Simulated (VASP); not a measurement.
# Mg3CuO4 (Pm-3m) in VASP: single point with r2SCAN

Aim: the single point of Mg3CuO4 with r2SCAN.

All numbers are computed with VASP 6.6.1; they aren't measurements. Logs are shortened: lines on timing, memory, paths and dates and some standing lists are left out, and cuts for length are marked.

### Step 1. The structure

Symmetry: Pm-3m, No. 221, cubic system. The conventional cell has a = 4.200 Å, b = 4.200 Å, c = 4.200 Å, α = 90.00°, β = 90.00°, γ = 90.00°. Mg (site symmetry 4/mmm) is surrounded by 6 O at 2.10 Å. Around Cu (site symmetry m-3m) lie 6 O at 2.10 Å. O (site symmetry 4/mmm) has 4 Mg at 2.10 Å and 2 Cu at 2.10 Å as nearest neighbours. Around O (site symmetry m-3m) lie 6 Mg at 2.10 Å.

The cell comes from a database or a generator and needn't be the stable form of this composition.

### Step 2. Single point, r2SCAN

POSCAR

```
Mg3CuO4
1.0
    4.1996440000      0.0000000000      0.0000000000
    0.0000000000      4.1996440000      0.0000000000
    0.0000000000      0.0000000000      4.1996440000
Mg Cu O
3 1 4
Direct
    0.0000000000      0.5000000000      0.5000000000
    0.5000000000      0.0000000000      0.5000000000
    0.5000000000      0.5000000000      0.0000000000
    0.0000000000      0.0000000000      0.0000000000
    0.5000000000      0.0000000000      0.0000000000
    0.5000000000      0.5000000000      0.5000000000
    0.0000000000      0.0000000000      0.5000000000
    0.0000000000      0.5000000000      0.0000000000
```

INCAR.step1

```
SYSTEM = Mg3CuO4
PREC = Accurate
ENCUT = 520
ISMEAR = 1
SIGMA = 0.1
LREAL = .False.
LASPH = .True.
NELM = 60
NBANDS = 30
GGA = PE
ALGO = Normal
EDIFF = 1E-4
LWAVE = .True.
LCHARG = .False.
```

INCAR.step2

```
SYSTEM = Mg3CuO4
PREC = Accurate
ENCUT = 520
EDIFF = 1E-6
ISMEAR = 1
SIGMA = 0.1
LREAL = .False.
LASPH = .True.
NELM = 60
ALGO = Normal
ISIF = 2
LWAVE = .False.
LCHARG = .False.
METAGGA = R2SCAN
LMIXTAU = .True.
NBANDS = 30
ISTART = 1
```

KPOINTS

```
regular mesh
0
Gamma
  6 6 6
  0 0 0
```

Potentials or basis: VASP PAW PBE potentials, release 64 (Mg, Cu, O).

Started as:

```sh
$ cat potpaw_PBE.64/Mg/POTCAR potpaw_PBE.64/Cu/POTCAR potpaw_PBE.64/O/POTCAR > POTCAR
$ cp INCAR.step1 INCAR
$ mpirun -np 1 vasp_std > vasp.out
$ cp INCAR.step2 INCAR
$ mpirun -np 1 vasp_std > vasp.out
```

OUTCAR:

```text
SYSTEM = Mg3CuO4
   PREC = Accurate
   ENCUT = 520
   EDIFF = 1E-6
   ISMEAR = 1
   LREAL = .False.
   LASPH = .True.
   NELM = 60
   ISIF = 2
   METAGGA = R2SCAN
   ISTART = 1

 ion  position               nearest neighbor table
   1  0.000  0.500  0.500-   6 2.10   7 2.10   8 2.10   8 2.10   7 2.10   6 2.10   3 2.97   4 2.97
                             2 2.97   2 2.97   4 2.97   3 2.97   4 2.97   2 2.97   3 2.97   4 2.97
   2  0.500  0.000  0.500-   5 2.10   6 2.10   7 2.10   5 2.10   6 2.10   7 2.10   3 2.97   4 2.97
                             1 2.97   1 2.97   3 2.97   3 2.97   3 2.97   1 2.97   4 2.97   4 2.97
   3  0.500  0.500  0.000-   5 2.10   6 2.10   8 2.10   6 2.10   5 2.10   8 2.10   1 2.97   2 2.97
                             1 2.97   2 2.97   4 2.97   2 2.97   2 2.97   1 2.97   4 2.97   4 2.97
   4  0.000  0.000  0.000-   5 2.10   7 2.10   8 2.10   7 2.10   8 2.10   5 2.10   1 2.97   2 2.97
                             1 2.97   1 2.97   3 2.97   2 2.97   1 2.97   2 2.97   3 2.97   3 2.97
   5  0.500  0.000  0.000-   2 2.10   3 2.10   4 2.10   2 2.10   3 2.10   4 2.10
   6  0.500  0.500  0.500-   1 2.10   2 2.10   3 2.10   3 2.10   2 2.10   1 2.10
   7  0.000  0.000  0.500-   1 2.10   2 2.10   4 2.10   4 2.10   1 2.10   2 2.10
   8  0.000  0.500  0.000-   1 2.10   3 2.10   4 2.10   1 2.10   4 2.10   3 2.10

  LATTYP: Found a simple cubic cell.
 ALAT       =     4.1996440000

  Lattice vectors:

 A1 = (   4.1996440000,   0.0000000000,   0.0000000000)
 A2 = (   0.0000000000,   4.1996440000,   0.0000000000)
 A3 = (   0.0000000000,   0.0000000000,   4.1996440000)

Analysis of symmetry for initial positions (statically):
=====================================================================
 Subroutine PRICEL returns:
 Original cell was already a primitive cell.

 Routine SETGRP: Setting up the symmetry group for a
 simple cubic supercell.

 Subroutine GETGRP returns: Found 48 space group operations
 (whereof 48 operations were pure point group operations)
 out of a pool of 48 trial point group operations.

The static configuration has the point symmetry O_h .

Analysis of symmetry for dynamics (positions and initial velocities):
=====================================================================
 Subroutine PRICEL returns:
 Original cell was already a primitive cell.

 Routine SETGRP: Setting up the symmetry group for a
 simple cubic supercell.

 Subroutine GETGRP returns: Found 48 space group operations
 (whereof 48 operations were pure point group operations)
 out of a pool of 48 trial point group operations.

The dynamic configuration has the point symmetry O_h .

 Subroutine INISYM returns: Found 48 space group operations
 (whereof 48 operations are pure point group operations),
 and found     1 'primitive' translations

----------------------------------------------------------------------------------------

                                     Primitive cell

  volume of cell :      74.0692

  direct lattice vectors                    reciprocal lattice vectors
     4.199644000  0.000000000  0.000000000     0.238115421  0.000000000  0.000000000
     0.000000000  4.199644000  0.000000000     0.000000000  0.238115421  0.000000000
     0.000000000  0.000000000  4.199644000     0.000000000  0.000000000  0.238115421

  length of vectors
     4.199644000  4.199644000  4.199644000     0.238115421  0.238115421  0.238115421

  position of ions in fractional coordinates (direct lattice)
     0.000000000  0.500000000  0.500000000
     0.500000000  0.000000000  0.500000000
     0.500000000  0.500000000  0.000000000
     0.000000000  0.000000000  0.000000000
     0.500000000  0.000000000  0.000000000
     0.500000000  0.500000000  0.500000000
     0.000000000  0.000000000  0.500000000
     0.000000000  0.500000000  0.000000000

  ion indices of the primitive-cell ions
   primitive index   ion index
                 1           1
                 2           2
                 3           3
                 4           4
                 5           5
                 6           6
                 7           7
                 8           8

----------------------------------------------------------------------------------------

 KPOINTS: regular mesh

Automatic generation of k-mesh.
 Grid dimensions read from file:
 generate k-points for:    6    6    6

 Generating k-lattice:

  Cartesian coordinates                     Fractional coordinates (reciprocal lattice)
     0.039685904  0.000000000  0.000000000     0.166666667  0.000000000  0.000000000
     0.000000000  0.039685904  0.000000000     0.000000000  0.166666667  0.000000000
     0.000000000  0.000000000  0.039685904     0.000000000  0.000000000  0.166666667

  Length of vectors
     0.039685904  0.039685904  0.039685904

  Shift w.r.t. Gamma in fractional coordinates (k-lattice)
     0.000000000  0.000000000  0.000000000

 Subroutine IBZKPT returns following result:
 ===========================================

 Found     20 irreducible k-points:

 Following reciprocal coordinates:
            Coordinates               Weight
  0.000000  0.000000  0.000000      1.000000
  0.166667  0.000000  0.000000      6.000000
  0.333333  0.000000  0.000000      6.000000
  0.500000  0.000000  0.000000      3.000000
  0.166667  0.166667  0.000000     12.000000
  0.333333  0.166667  0.000000     24.000000
[... 12 lines left out ...]
  0.500000  0.500000  0.333333      6.000000
  0.500000  0.500000  0.500000      1.000000
   k-points           NKPTS =     20   k-points in BZ     NKDIM =     20   number of bands    NBANDS=     30
   number of dos      NEDOS =    301   number of ions     NIONS =      8
   total plane-waves  NPLWV =  32768
   dimension x,y,z NGX =    32 NGY =   32 NGZ =   32
   dimension x,y,z NGXF=    64 NGYF=   64 NGZF=   64
   ions per type =               3   1   4
   NGX,Y,Z   is equivalent  to a cutoff of  12.67, 12.67, 12.67 a.u.
   NGXF,Y,Z  is equivalent  to a cutoff of  25.33, 25.33, 25.33 a.u.
 SYSTEM =  Mg3CuO4
   PREC   = accura    normal or accurate (medium, high low for compatibility)
   ISTART =      1    job   : 0-new  1-cont  2-samecut
   ICHARG =      0    charge: 1-file 2-atom 10-const
   ISPIN  =      1    spin polarized calculation?
   LNONCOLLINEAR =      F non collinear calculations
   LSORBIT =      F    spin-orbit coupling
   LASPH  =      T    aspherical Exc in radial PAW
   ENCUT  =  520.0 eV  38.22 Ry    6.18 a.u.   7.81  7.81  7.81*2*pi/ulx,y,z
   NELM   =     60;   NELMIN=  2; NELMDL=  0     # of ELM steps
   EDIFF  = 0.1E-05   stopping-criterion for ELM
   LREAL  =      F    real-space projection
   EDIFFG = 0.1E-04   stopping-criterion for IOM
   NSW    =      0    number of steps for IOM
   IBRION =     -1    ionic relax: 0-MD 1-quasi-New 2-CG
   NFREE  =      0    steps in history (QN), initial steepest desc. (CG)
   ISIF   =      2    stress and relaxation
   ISYM   =      2    0-nonsym 1-usesym 2-fastsym
   POTIM  = 0.5000    time-step for ionic-motion
   TEBEG  =    0.0;   TEEND  =   0.0 temperature during run
   PSTRESS=    0.0 pullay stress
   NELECT =      41.0000    total number of electrons
   NUPDOWN=      -1.0000    fix difference up-down
   EMIN   =  10.00;   EMAX   =-10.00  energy-range for DOS
   EFERMI =   0.00;   METHOD = LEGACY
   ISMEAR =     1;   SIGMA  =   0.10  broadening in eV -4-tet -1-fermi 0-gaus
   EFERMI_NEDOS =   21; number of points for ismear=-14 and -15
   IALGO  =     38    algorithm
   IMIX   =      4    mixing-type and parameters
     AMIX     =   0.40;   BMIX     =  1.00
     AMIX_MAG =   1.60;   BMIX_MAG =  1.00
  volume/ion in A,a.u.               =       9.26        62.48
  Fermi-wavevector in a.u.,A,eV,Ry     =   1.344179  2.540129 24.583225  1.806816
  Thomas-Fermi vector in A             =   2.472193
   LORBIT       =      0    0 simple, 1 ext, 2 COOP (PROOUT), +10 PAW based schemes
   METAGGA = R2SCAN    functional components
   LHFCALC =     F    Hartree Fock is set to
   AEXX    =    0.0000 exact exchange contribution
   IVDW    =     0    specifies the selected vdW correction
   LEPSILON=     F    determine dielectric tensor
   LRPA    =     F    only Hartree local field effects (RPA)
 non-spin polarized calculation
 Methfessel and Paxton  Order N= 1 SIGMA  =   0.10
  energy-cutoff  :      520.00
  volume of cell :       74.07
 maximum number of plane-waves:      2011
 NGX is ok and might be reduce to    32
   NGX = 15   NGY = 15   NGZ = 15

 number of electron      41.0000021 magnetization

 Free energy of the ion-electron system (eV)
  ---------------------------------------------------
  ext. energy  EPLUGINS =         0.00000000
  ---------------------------------------------------
  free energy    TOTEN  =       -66.61244691 eV

  energy without entropy =      -66.60616287  energy(sigma->0) =      -66.61035223

 E-fermi :   5.4009     XC(G=0): -12.0549

 val. band max:        5.3922611496   @ k =   0.3333   0.3333   0.3333
 cond. band min:       5.4274971770   @ k =   0.3333   0.3333   0.1667
 fundamental gap:      0.0352360274
 Fermi energy:         5.4009428707

 k-point     1 :       0.0000    0.0000    0.0000
  band No.  band energies     occupation
      1     -15.2027      2.00000
      2     -13.7687      2.00000
      3     -13.7687      2.00000
      4     -13.5657      2.00000
      5      -1.0465      2.00000
      6      -1.0465      2.00000
[... 22 lines left out ...]
     29      17.3870      0.00000
     30      17.3870      0.00000

 k-point     2 :       0.1667    0.0000    0.0000
  band No.  band energies     occupation
      1     -15.1049      2.00000
      2     -13.8381      2.00000
      3     -13.7566      2.00000
      4     -13.5777      2.00000
      5      -0.9603      2.00000
      6      -0.9262      2.00000
[... 586 lines left out ...]
 k-point    20 :       0.5000    0.5000    0.5000
  band No.  band energies     occupation
      1     -13.9707      2.00000
      2     -13.9707      2.00000
      3     -13.9707      2.00000
      4     -13.7551      2.00000
      5      -2.1184      2.00000
      6      -1.7022      2.00000
[... 22 lines left out ...]
     29      17.2564      0.00000
     30      20.1188      0.00000

------------------------ aborting loop because EDIFF is reached ----------------------------------------

  FORCE on cell =-STRESS in cart. coord.  units (eV):
  Direction    XX          YY          ZZ          XY          YZ          ZX
  --------------------------------------------------------------------------------------
  -------------------------------------------------------------------------------------
  Total       -0.4384060     -0.4384060     -0.4384060      0.0000000      0.0000000      0.0000000
  in kB       -9.4830846     -9.4830846     -9.4830846      0.0000000      0.0000000      0.0000000
  external PRESSURE =      -9.4830846 kB  Pullay stress =       0.0000000 kB

 VOLUME and BASIS-vectors are now :
 -----------------------------------------------------------------------------
  energy-cutoff  :      520.00
  volume of cell :       74.07
      direct lattice vectors                 reciprocal lattice vectors
     4.199644000  0.000000000  0.000000000     0.238115421  0.000000000  0.000000000
     0.000000000  4.199644000  0.000000000     0.000000000  0.238115421  0.000000000
     0.000000000  0.000000000  4.199644000     0.000000000  0.000000000  0.238115421

 POSITION                                       TOTAL-FORCE (eV/Angst)
 -----------------------------------------------------------------------------------
      0.00000      2.09982      2.09982         0.000000      0.000000      0.000000
      2.09982      0.00000      2.09982         0.000000      0.000000      0.000000
      2.09982      2.09982      0.00000         0.000000      0.000000      0.000000
      0.00000      0.00000      0.00000         0.000000      0.000000      0.000000
      2.09982      0.00000      0.00000         0.000000      0.000000      0.000000
      2.09982      2.09982      2.09982         0.000000      0.000000      0.000000
      0.00000      0.00000      2.09982         0.000000      0.000000      0.000000
      0.00000      2.09982      0.00000         0.000000      0.000000      0.000000
 -----------------------------------------------------------------------------------
    total drift:                                0.000000      0.000000     -0.000000

  FREE ENERGIE OF THE ION-ELECTRON SYSTEM (eV)
  ---------------------------------------------------
  free  energy   TOTEN  =       -66.6124469145 eV

  energy  without entropy=      -66.6061628654  energy(sigma->0) =      -66.61035223
```

It took 2.1 min on 1 thread of Intel Xeon Platinum 8259CL at 2.50GHz (Skylake/Cascade Lake), shared host; peak memory 0.21 GiB.

What came out:

```yaml
Free_energy: -66.6124 eV
Pressure: -0.9 GPa
Band_gap_on_the_k_mesh: none (metal or under the smearing width)
```

Levels at points of the mesh, in eV from the Fermi level:
```csv
k point,band 17,band 18,band 19,band 20,band 21,band 22,band 23,band 24,band 25,band 26
"(0.00, 0.00, 0.00)",-2.34,-2.34,-2.34,-2.09,-2.09,2.88,7.01,8.87,8.87,8.87
"(0.50, 0.00, 0.00)",-2.74,-2.09,-1.89,-1.89,-0.95,6.29,6.82,10.02,10.07,10.39
"(0.50, 0.50, 0.00)",-1.97,-1.97,-1.88,-1.69,0.68,7.91,8.11,8.11,8.39,10.42
"(0.50, 0.50, 0.50)",-1.67,-1.67,-1.67,0.67,0.67,6.47,6.47,6.47,6.72,10.40
```

Caveat: the PAW data sets were made with another functional, which shifts forces and pressure a little; an odd number of electrons without spin polarisation forces a metal; a magnetic or distorted state may lie lower; the run has no spin polarisation; semilocal functionals often make such compounds metallic where correlation or magnetic order opens a gap, which also shifts bond lengths. With open d or f shells a metallic result of r2SCAN can be an artefact of self-interaction; +U or a hybrid may open a gap.
